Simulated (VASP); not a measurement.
# MnBr2 (P-3m1) in VASP: further runs

MnBr2 is run at these levels: PBEsol; tasks: single point.

Everything below comes from runs of VASP 6.6.1. Logs are shortened: lines on timing, memory, paths and dates and some standing lists are left out, and cuts for length are marked.

## Step 1: The cell of the first run

The structure is trigonal, space group P-3m1 (No. 164). Conventional cell: a = 3.820 Å, b = 3.820 Å, c = 6.190 Å, α = 90.00°, β = 90.00°, γ = 120.00°. Mn (site symmetry -3m) has 6 Br at 2.69 Å within 3.6 Å. Within 3.6 Å of Br (site symmetry 3m) lie 3 Mn at 2.69 Å.

## Step 2: Single point, PBEsol, collinear spin, ferromagnetic start

Input file INCAR:

```
SYSTEM = MnBr2
  PREC = Accurate
  ENCUT = 520
  EDIFF = 1E-6
  ISMEAR = -1
  SIGMA = 0.03
  LREAL = .FALSE.
  LASPH = .TRUE.
  NELM = 150
  ALGO = Normal
  ISIF = 2
  LWAVE = .FALSE.
  LCHARG = .TRUE.
  ISPIN = 2
  MAGMOM = 5.75 0 0
  LORBIT = 11
  NUPDOWN = 5.75
  LMAXMIX = 4
  GGA = PS
  LELF = .TRUE.
  LVHAR = .TRUE.
  NBANDS = 24
```

Input file KPOINTS:

```
regular mesh
0
G
  8 8 4
  0 0 0
```

Input file POSCAR:

```
MnBr2
1.0
    3.8200000000      0.0000000000      0.0000000000
   -1.9100000000      3.3082170425      0.0000000000
    0.0000000000      0.0000000000      6.1900000000
Mn Br
1 2
Direct
    0.0000000000      0.0000000000      0.0000000000
    0.3333333333      0.6666666667      0.2500000000
    0.6666666667      0.3333333333      0.7500000000
```

Potentials or basis: VASP PAW PBE potentials, release 64 (Mn_pv, Br).

Started as:

```console
> cat potpaw_PBE.64/Mn_pv/POTCAR potpaw_PBE.64/Br/POTCAR > POTCAR
> mpirun -np 1 vasp_std > vasp.out
```

OUTCAR:

```text
SYSTEM = MnBr2
   PREC = Accurate
   ENCUT = 520
   EDIFF = 1E-6
   ISMEAR = -1
   LREAL = .FALSE.
   LASPH = .TRUE.
   NELM = 150
   ISIF = 2
   ISPIN = 2
   LORBIT = 11
   NUPDOWN = 5.75
   GGA = PS

 ion  position               nearest neighbor table
   1  0.000  0.000  0.000-   2 2.69   3 2.69   3 2.69   2 2.69   3 2.69   2 2.69
   2  0.333  0.667  0.250-   1 2.69   1 2.69   1 2.69
   3  0.667  0.333  0.750-   1 2.69   1 2.69   1 2.69

  LATTYP: Found a hexagonal cell.
 ALAT       =     3.8200000000
 C/A-ratio  =     1.6204188482

  Lattice vectors:

 A1 = (   3.8200000000,   0.0000000000,   0.0000000000)
 A2 = (  -1.9100000000,   3.3082170425,   0.0000000000)
 A3 = (   0.0000000000,   0.0000000000,   6.1900000000)

Analysis of symmetry for initial positions (statically):
=====================================================================
 Subroutine PRICEL returns:
 Original cell was already a primitive cell.

 Routine SETGRP: Setting up the symmetry group for a
 hexagonal supercell.

 Subroutine GETGRP returns: Found 12 space group operations
 (whereof 12 operations were pure point group operations)
 out of a pool of 24 trial point group operations.

The static configuration has the point symmetry D_3d.

Analysis of symmetry for dynamics (positions and initial velocities):
=====================================================================
 Subroutine PRICEL returns:
 Original cell was already a primitive cell.

 Routine SETGRP: Setting up the symmetry group for a
 hexagonal supercell.

 Subroutine GETGRP returns: Found 12 space group operations
 (whereof 12 operations were pure point group operations)
 out of a pool of 24 trial point group operations.

The dynamic configuration has the point symmetry D_3d.

Analysis of structural, dynamic, and magnetic symmetry:
=====================================================================
 Subroutine PRICEL returns:
 Original cell was already a primitive cell.

 Routine SETGRP: Setting up the symmetry group for a
 hexagonal supercell.

 Subroutine GETGRP returns: Found 12 space group operations
 (whereof 12 operations were pure point group operations)
 out of a pool of 24 trial point group operations.

The overall configuration has the point symmetry D_3d.

 Subroutine INISYM returns: Found 12 space group operations
 (whereof 12 operations are pure point group operations),
 and found     1 'primitive' translations

----------------------------------------------------------------------------------------

                                     Primitive cell

  volume of cell :      78.2254

  direct lattice vectors                    reciprocal lattice vectors
     3.820000000  0.000000000  0.000000000     0.261780105  0.151138814  0.000000000
    -1.910000000  3.308217042  0.000000000     0.000000000  0.302277628  0.000000000
     0.000000000  0.000000000  6.190000000     0.000000000  0.000000000  0.161550889

  length of vectors
     3.820000000  3.820000000  6.190000000     0.302277628  0.302277628  0.161550889

  position of ions in fractional coordinates (direct lattice)
     0.000000000  0.000000000  0.000000000
     0.333333333  0.666666667  0.250000000
     0.666666667  0.333333333  0.750000000

  ion indices of the primitive-cell ions
   primitive index   ion index
                 1           1
                 2           2
                 3           3

----------------------------------------------------------------------------------------

 KPOINTS: regular mesh

Automatic generation of k-mesh.
 Grid dimensions read from file:
 generate k-points for:    8    8    4

 Generating k-lattice:

  Cartesian coordinates                     Fractional coordinates (reciprocal lattice)
     0.032722513  0.018892352  0.000000000     0.125000000 -0.000000000  0.000000000
     0.000000000  0.037784703  0.000000000     0.000000000  0.125000000  0.000000000
     0.000000000  0.000000000  0.040387722     0.000000000  0.000000000  0.250000000

  Length of vectors
     0.037784703  0.037784703  0.040387722

  Shift w.r.t. Gamma in fractional coordinates (k-lattice)
     0.000000000  0.000000000  0.000000000

 Subroutine IBZKPT returns following result:
 ===========================================

 Found     35 irreducible k-points:

 Following reciprocal coordinates:
            Coordinates               Weight
  0.000000  0.000000  0.000000      1.000000
  0.125000  0.000000  0.000000      6.000000
  0.250000  0.000000  0.000000      6.000000
  0.375000 -0.000000  0.000000      6.000000
  0.500000  0.000000  0.000000      3.000000
  0.125000  0.125000  0.000000      6.000000
[... 16 lines left out ...]
 -0.125000  0.500000  0.250000     12.000000
  0.250000  0.250000  0.250000     12.000000
 [... further k-points ...]
   k-points           NKPTS =     35   k-points in BZ     NKDIM =     35   number of bands    NBANDS=     24
   number of dos      NEDOS =    301   number of ions     NIONS =      3
   total plane-waves  NPLWV =  37632
   dimension x,y,z NGX =    28 NGY =   28 NGZ =   48
   dimension x,y,z NGXF=    56 NGYF=   56 NGZF=   96
   ions per type =               1   2
   NGX,Y,Z   is equivalent  to a cutoff of  12.19, 12.19, 12.89 a.u.
   NGXF,Y,Z  is equivalent  to a cutoff of  24.37, 24.37, 25.78 a.u.
 SYSTEM =  MnBr2
   PREC   = accura    normal or accurate (medium, high low for compatibility)
   ISTART =      0    job   : 0-new  1-cont  2-samecut
   ICHARG =      2    charge: 1-file 2-atom 10-const
   ISPIN  =      2    spin polarized calculation?
   LNONCOLLINEAR =      F non collinear calculations
   LSORBIT =      F    spin-orbit coupling
   LASPH  =      T    aspherical Exc in radial PAW
   ENCUT  =  520.0 eV  38.22 Ry    6.18 a.u.   7.10  7.10 11.51*2*pi/ulx,y,z
   NELM   =    150;   NELMIN=  2; NELMDL= -5     # of ELM steps
   EDIFF  = 0.1E-05   stopping-criterion for ELM
   LREAL  =      F    real-space projection
   EDIFFG = 0.1E-04   stopping-criterion for IOM
   NSW    =      0    number of steps for IOM
   IBRION =     -1    ionic relax: 0-MD 1-quasi-New 2-CG
   NFREE  =      0    steps in history (QN), initial steepest desc. (CG)
   ISIF   =      2    stress and relaxation
   ISYM   =      2    0-nonsym 1-usesym 2-fastsym
   POTIM  = 0.5000    time-step for ionic-motion
   TEBEG  =    0.0;   TEEND  =   0.0 temperature during run
   PSTRESS=    0.0 pullay stress
   NELECT =      27.0000    total number of electrons
   NUPDOWN=       5.7500    fix difference up-down
   EMIN   =  10.00;   EMAX   =-10.00  energy-range for DOS
   EFERMI =   0.00;   METHOD = LEGACY
   ISMEAR =    -1;   SIGMA  =   0.03  broadening in eV -4-tet -1-fermi 0-gaus
   EFERMI_NEDOS =   21; number of points for ismear=-14 and -15
   IALGO  =     38    algorithm
   IMIX   =      4    mixing-type and parameters
     AMIX     =   0.40;   BMIX     =  1.00
     AMIX_MAG =   1.60;   BMIX_MAG =  1.00
  volume/ion in A,a.u.               =      26.08       175.96
  Fermi-wavevector in a.u.,A,eV,Ry     =   1.148365  2.170096 17.942588  1.318743
  Thomas-Fermi vector in A             =   2.285041
   LORBIT       =     11    0 simple, 1 ext, 2 COOP (PROOUT), +10 PAW based schemes
   GGA     = PS    functional components
   LHFCALC =     F    Hartree Fock is set to
   AEXX    =    0.0000 exact exchange contribution
   IVDW    =     0    specifies the selected vdW correction
   LEPSILON=     F    determine dielectric tensor
   LRPA    =     F    only Hartree local field effects (RPA)
 spin polarized calculation
  energy-cutoff  :      520.00
  volume of cell :       78.23
 maximum number of plane-waves:      2128
   NGX = 15   NGY = 15   NGZ = 23

 number of electron      27.0000012 magnetization       5.7500003

 Free energy of the ion-electron system (eV)
  ---------------------------------------------------
  ext. energy  EPLUGINS =         0.00000000
  ---------------------------------------------------
  free energy    TOTEN  =       -13.43959848 eV

  energy without entropy =      -13.43179214  energy(sigma->0) =      -13.43569531

 E-fermi :   0.3715     XC(G=0):  -9.1872

 val. band max:        6.2708124093   @ k =   0.1250   0.1250   0.0000
 cond. band min:       0.3779213865   @ k =   0.1250   0.1250   0.0000
 fundamental gap:     -5.8928910228
 Fermi energy:         6.2724548645

 spin component 1

 k-point     1 :       0.0000    0.0000    0.0000
  band No.  band energies     occupation
      1     -47.5081      1.00000
      2     -47.5066      1.00000
      3     -47.5066      1.00000
      4     -13.3430      1.00000
      5     -12.6558      1.00000
      6      -3.2281      1.00000
[... 16 lines left out ...]
     23      12.6677      0.00000
     24      12.6677      0.00000
[... 598 lines left out ...]
      2     -47.5083      1.00000
      3     -47.5075      1.00000
      4     -12.6885      1.00000
      5     -12.5484      1.00000
      6      -2.7335      1.00000
[... 16 lines left out ...]
     23      11.7039      0.00000
     24      13.2995      0.00000

 [... further k-points ...]

 spin component 2

 k-point     1 :       0.0000    0.0000    0.0000
  band No.  band energies     occupation
      1     -42.7765      1.00000
      2     -42.7765      1.00000
      3     -42.7714      1.00000
      4     -12.9886      1.00000
      5     -12.3309      1.00000
      6      -2.5653      1.00000
[... 16 lines left out ...]
     23      13.5176      0.00000
     24      13.5176      0.00000
[... 598 lines left out ...]
      2     -42.7789      1.00000
      3     -42.7706      1.00000
      4     -12.3572      1.00000
      5     -12.2178      1.00000
      6      -2.0708      1.00000
[... 16 lines left out ...]
     23      12.2513      0.00000
     24      14.0365      0.00000

 [... further k-points ...]

------------------------ aborting loop because EDIFF is reached ----------------------------------------

  FORCE on cell =-STRESS in cart. coord.  units (eV):
  Direction    XX          YY          ZZ          XY          YZ          ZX
  --------------------------------------------------------------------------------------
  -------------------------------------------------------------------------------------
  Total        1.1379085      1.1379085      0.9379388     -0.0000000     -0.0000000      0.0000000
  in kB       23.3061161     23.3061161     19.2104304     -0.0000000     -0.0000000      0.0000000
  external PRESSURE =      21.9408875 kB  Pullay stress =       0.0000000 kB

 VOLUME and BASIS-vectors are now :
 -----------------------------------------------------------------------------
  energy-cutoff  :      520.00
  volume of cell :       78.23
      direct lattice vectors                 reciprocal lattice vectors
     3.820000000  0.000000000  0.000000000     0.261780105  0.151138814  0.000000000
    -1.910000000  3.308217042  0.000000000     0.000000000  0.302277628  0.000000000
     0.000000000  0.000000000  6.190000000     0.000000000  0.000000000  0.161550889

 POSITION                                       TOTAL-FORCE (eV/Angst)
 -----------------------------------------------------------------------------------
      0.00000      0.00000      0.00000        -0.000000      0.000000      0.000000
     -0.00000      2.20548      1.54750         0.000000     -0.000000      0.267279
      1.91000      1.10274      4.64250        -0.000000      0.000000     -0.267279
 -----------------------------------------------------------------------------------
    total drift:                               -0.000000     -0.000000     -0.000000

  FREE ENERGIE OF THE ION-ELECTRON SYSTEM (eV)
  ---------------------------------------------------
  free  energy   TOTEN  =       -13.4395984785 eV

  energy  without entropy=      -13.4317921448  energy(sigma->0) =      -13.43569531

 total charge

# of ion       s       p       d       tot
------------------------------------------
    1        0.287   6.141   4.878  11.307
    2        1.619   3.163   0.028   4.810
    3        1.619   3.163   0.028   4.810
--------------------------------------------------
tot          3.524  12.466   4.935  20.926

 magnetization (x)

# of ion       s       p       d       tot
------------------------------------------
    1        0.124   0.031   4.379   4.534
    2        0.022   0.235   0.017   0.274
    3        0.022   0.235   0.017   0.274
--------------------------------------------------
tot          0.168   0.502   4.412   5.082
```

Wall time 2.7 min (1 thread of Intel Xeon 8259CL, shared host); peak memory 0.27 GiB.

What came out:

```
Free energy                                           : -13.4396 eV
Pressure                                              : 2.2 GPa
Largest force                                         : 0.267 eV/Å
Net moment                                            : 5.75 μB per cell
Site moments                                          : Mn +4.53; Br +0.27 μB
Valence electrons inside the program's atomic spheres : Mn 11.31; Br 4.81
```

Forces on the atoms (eV/Å):
```
Mn   0.000  0.000  0.000
Br   0.000  0.000  0.267
Br   0.000  0.000 -0.267
```

Caveat: the PAW data sets were made with another functional, which shifts forces and pressure a little; this functional lacks dispersion, which binds the layers, so the pressure and a relaxed spacing across them are unreliable; the total moment is fixed, so each spin has its own Fermi level.

## Step 3: Single point, PBEsol, collinear spin, ferromagnetic start

Input file INCAR:

```
PREC = Accurate
ENCUT = 520
EDIFF = 1E-6
ISMEAR = -1
SIGMA = 0.03
LREAL = False
LASPH = True
NELM = 150
ALGO = Normal
ISIF = 2
LWAVE = False
LCHARG = False
ISPIN = 2
MAGMOM = 5.75 0 0
LORBIT = 11
NUPDOWN = 5.75
LMAXMIX = 4
GGA = PS
NBANDS = 24
```

Input file KPOINTS:

```
regular mesh
0
Gamma
  8 8 4
```

POSCAR is that of step 2.

Potentials or basis: VASP PAW PBE potentials, release 64 (Mn_pv, Br).

Started as:

```console
> cat potpaw_PBE.64/Mn_pv/POTCAR potpaw_PBE.64/Br/POTCAR > POTCAR
> mpirun -np 1 vasp_std > vasp.out
```

It took 3 min on 1 thread of Intel Xeon 8259CL, shared host; peak memory 0.27 GiB.

Results (log left out):

```
Free energy                                           : -13.4396 eV
Pressure                                              : 2.2 GPa
Largest force                                         : 0.267 eV/Å
Net moment                                            : 5.75 μB per cell
Site moments                                          : Mn +4.53; Br +0.27 μB
Valence electrons inside the program's atomic spheres : Mn 11.31; Br 4.81
```

Forces on the atoms (eV/Å):
```
Mn   0.000  0.000  0.000
Br   0.000  0.000  0.267
Br   0.000  0.000 -0.267
```

Stress tensor (GPa, compression positive):
```
2.33 0.00 0.00
0.00 2.33 0.00
0.00 0.00 1.92
```

Caveat: the PAW data sets were made with another functional, which shifts forces and pressure a little; this functional lacks dispersion, which binds the layers, so the pressure and a relaxed spacing across them are unreliable; the total moment is fixed, so each spin has its own Fermi level.
